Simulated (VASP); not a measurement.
# What goes wrong when the gap of SnS (Herzenbergite) is computed with a bad input, part 2 of 2

Some runs for the gap of SnS (Herzenbergite) get a fault in the input on purpose. Which of them show, and how? The starting structure is a measured crystal structure from the Crystallography Open Database. Cell and atoms stay as given unless a step says otherwise.

VASP 6.6.1.

Results so far: reference 0.662 eV; a wide metal-type smearing 0.661 eV.

The database entry behind the starting cell is an old determination (1935), so it need not match the best structure at ambient conditions.

## 5. Bands with a fixed density without a density file

Level of this step: LDA; plane waves and PAW (Sn_d, S) (VASP).

A slip made on purpose: a fixed density without a density file. Against step 2 the input has ICHARG = 11 (also changed: NELM).

Input file INCAR:

```
SYSTEM = SnS
PREC = Accurate
ENCUT = 350
EDIFF = 1E-06
NELM = 60
ISMEAR = 0
SIGMA = 0.03
LREAL = .FALSE.
ALGO = Normal
GGA = CA
NBANDS = 61
LORBIT = 11
LWAVE = .FALSE.
LCHARG = .FALSE.
KPAR = 4
ICHARG = 11
```

Input file POSCAR:

```
SnS
1.0
   11.1800000000      0.0000000000      0.0000000000
    0.0000000000      3.9800000000      0.0000000000
    0.0000000000      0.0000000000      4.3300000000
Sn S
4 4
Direct
    0.3820000000      0.7500000000      0.6150000000
    0.8820000000      0.7500000000      0.8850000000
    0.6180000000      0.2500000000      0.3850000000
    0.1180000000      0.2500000000      0.1150000000
    0.3500000000      0.2500000000      0.0220000000
    0.8500000000      0.2500000000      0.4780000000
    0.6500000000      0.7500000000      0.9780000000
    0.1500000000      0.7500000000      0.5220000000
```

Input file KPOINTS:

```
Automatic mesh
0
Gamma
2 6 6
0 0 0
```

Input file KPOINTS_OPT:

```
Line mode
8
Line-mode
Reciprocal
  0.00000000   0.00000000   0.00000000 GAMMA
  0.00000000   0.50000000   0.00000000 X

  0.00000000   0.50000000   0.00000000 X
  0.00000000   0.50000000   0.50000000 S

  0.00000000   0.50000000   0.50000000 S
  0.00000000   0.00000000   0.50000000 Y

  0.00000000   0.00000000   0.50000000 Y
  0.00000000   0.00000000   0.00000000 GAMMA

  0.00000000   0.00000000   0.00000000 GAMMA
  0.50000000   0.00000000   0.00000000 Z

  0.50000000   0.00000000   0.00000000 Z
  0.50000000   0.50000000   0.00000000 U

  0.50000000   0.50000000   0.00000000 U
  0.50000000   0.50000000   0.50000000 R

  0.50000000   0.50000000   0.50000000 R
  0.50000000   0.00000000   0.50000000 T

  0.50000000   0.00000000   0.50000000 T
  0.50000000   0.00000000   0.00000000 Z

  0.00000000   0.00000000   0.50000000 Y
  0.50000000   0.00000000   0.50000000 T

  0.50000000   0.50000000   0.00000000 U
  0.00000000   0.50000000   0.00000000 X

  0.00000000   0.50000000   0.50000000 S
  0.50000000   0.50000000   0.50000000 R
```

PAW data sets: Sn_d and S (LDA family, release 64).

Run with:

```sh
$ mpirun -np 4 vasp_std
```

The program printed:

```text
[banner, memory and clock lines left out]
running    4 mpi-ranks, on    1 nodes
[...]
LDA part: xc-table for (Slater(with rela. corr.)+CA(PZ))
 , standard interpolation
 POSCAR, INCAR and KPOINTS ok, starting setup
[...]
WARNING: CHGCAR is incomplete
|                                                                             |
|     EEEEEEE  RRRRRR   RRRRRR   OOOOOOO  RRRRRR      ###     ###     ###     |
|     E        R     R  R     R  O     O  R     R     ###     ###     ###     |
|     E        R     R  R     R  O     O  R     R     ###     ###     ###     |
|     EEEEE    RRRRRR   RRRRRR   O     O  RRRRRR       #       #       #      |
|     E        R   R    R   R    O     O  R   R                               |
|     E        R    R   R    R   O     O  R    R      ###     ###     ###     |
|     EEEEEEE  R     R  R     R  OOOOOOO  R     R     ###     ###     ###     |
|                                                                             |
|     ERROR: charge density could not be read from file CHGCAR for            |
|     ICHARG>10                                                               |
|                                                                             |
|       ---->  I REFUSE TO CONTINUE WITH THIS SICK JOB ... BYE!!! <----       |
|                                                                             |

1
1
1
1
```

It took 5.2 s on 4 MPI ranks of AMD EPYC 7R43, shared host.

VASP stopped with this message: “ERROR: charge density could not be read from file CHGCAR for ICHARG>10”.

## 6. Bands with no empty bands

A slip made on purpose: no empty bands. Against step 2 the input has NBANDS = 40 and no band path (also changed: NELM).

Changes to INCAR since step 5:

```diff
@@ -10,3 +10,3 @@
 GGA = CA
-NBANDS = 61
+NBANDS = 40
 LORBIT = 11
@@ -15,2 +15 @@
 KPAR = 4
-ICHARG = 11
```

POSCAR is that of step 5.

KPOINTS is that of step 5.

Run with:

```sh
$ mpirun -np 4 vasp_std
```

The program printed:

```text
[... set-up lines as in an earlier step ...]
 entering main loop
       N       E                     dE             d eps       ncg     rms          rms(c)
DAV:   1     0.840913679604E+03    0.84091E+03   -0.31193E+04  2608   0.213E+03
DAV:   2     0.109029700215E+03   -0.73188E+03   -0.73188E+03  2608   0.609E+02
DAV:   3    -0.300758281929E+02   -0.13911E+03   -0.13911E+03  3112   0.221E+02
DAV:   4    -0.411458070217E+02   -0.11070E+02   -0.11070E+02  2968   0.573E+01
[...]
DAV:  11    -0.403788915779E+02   -0.22308E-04   -0.52364E-04  3384   0.115E-01    0.216E-02
DAV:  12    -0.403788717364E+02    0.19842E-04   -0.14991E-04  3304   0.602E-02    0.767E-03
DAV:  13    -0.403788722621E+02   -0.52568E-06   -0.82709E-06  2176   0.123E-02
 -----------------------------------------------------------------------------
|                                                                             |
|           W    W    AA    RRRRR   N    N  II  N    N   GGGG   !!!           |
|           W    W   A  A   R    R  NN   N  II  NN   N  G    G  !!!           |
|           W    W  A    A  R    R  N N  N  II  N N  N  G       !!!           |
|           W WW W  AAAAAA  RRRRR   N  N N  II  N  N N  G  GGG   !            |
|           WW  WW  A    A  R   R   N   NN  II  N   NN  G    G                |
|           W    W  A    A  R    R  N    N  II  N    N   GGGG   !!!           |
|                                                                             |
|     Your highest band is occupied at some k-points! Unless you are          |
|     performing a calculation for an insulator or semiconductor, without     |
|     unoccupied bands, you have included TOO FEW BANDS!! Please increase     |
|     the parameter NBANDS in file INCAR to ensure that the highest band      |
|     is unoccupied at all k-points. It is always recommended to include      |
|     a few unoccupied bands to accelerate the convergence of                 |
|     molecular-dynamics runs (even for insulators or semiconductors),        |
|     since the presence of unoccupied bands improves wavefunction            |
|     prediction and helps to suppress 'band-crossings'.                      |
|                                                                             |
 -----------------------------------------------------------------------------

   1 F= -.40378872E+02 E0= -.40378872E+02  d E =-.491221E-12
```

Wall time 31 s (4 MPI ranks); peak memory 0.84 GiB.

Parts of OUTCAR (step 6):

```text
  Total       -2.7163406     -3.3345323     -3.8361350      0.0000000      0.0000000      0.0000000
  in kB      -22.5882211    -27.7289063    -31.9000739      0.0000000      0.0000000      0.0000000
  external PRESSURE =     -27.4057338 kB  Pullay stress =       0.0000000 kB

 POSITION                                       TOTAL-FORCE (eV/Angst)
 -----------------------------------------------------------------------------------
      4.27076      2.98500      2.66295        -0.127092      0.000000      0.132153
      9.86076      2.98500      3.83205        -0.127092      0.000000     -0.132153
      6.90924      0.99500      1.66705         0.127092      0.000000     -0.132153
      1.31924      0.99500      0.49795         0.127092      0.000000      0.132153
      3.91300      0.99500      0.09526         0.038028     -0.000000     -0.119430
      9.50300      0.99500      2.06974         0.038028      0.000000      0.119430
      7.26700      2.98500      4.23474        -0.038028      0.000000      0.119430
      1.67700      2.98500      2.26026        -0.038028     -0.000000     -0.119430
 -----------------------------------------------------------------------------------
    total drift:                                0.000000     -0.000000     -0.000000

  FREE ENERGIE OF THE ION-ELECTRON SYSTEM (eV)
  ---------------------------------------------------
  free  energy   TOTEN  =       -40.3788722621 eV

  energy  without entropy=      -40.3788722621  energy(sigma->0) =      -40.37887226

[... 1 part as in an earlier step ...]

[... 2 further parts left out ...]
[key lines of the parts left out:]
E-fermi :   6.0866
```

The run converges, yet it holds no empty band, so no gap can be read from it.

## 7. Comparison

```csv
run,ended,gap (eV),change (eV),core minutes
reference,converged,0.662,-,10.0
too few electronic steps,not converged,-,-,3.73
a wide metal-type smearing,converged,0.661,0.0,9.33
a fixed density without a density file,stopped by VASP,-,-,0.347
no empty bands,converged,-,-,2.07
```

Core minutes are wall time times ranks of the run shown, on a shared host.

## 8. Outcome

```
reference gap                                   : 0.662 eV
gap with a wide metal-type smearing             : 0.661 eV
run with too few electronic steps               : not converged
run with a fixed density without a density file : stopped by VASP
run with no empty bands                         : converged
```

**Reading.** VASP stopped by itself in the run with a fixed density without a density file. The run with too few electronic steps didn't converge. The run without empty bands converged, and still can't show a gap. Finished, but with signs in the output that stand out against the reference: a wide metal-type smearing, with the gap changed by less than 0.01 eV (signs: a large entropy term in the energy). Further runs on this material are not shown.

[Lines on the potential files, build, host, timing and source positions are cut from VASP's logs without a mark.]

[Logs are printed without paths, hosts, clocks, repeated set-up lines and the standing remarks that a program may print on its own settings, such as how far it seeks lower states.]

[Hosts, paths, dates, database ids (printed as entryN), source tags and the programs' standing remarks are cut or masked in the printed files.]
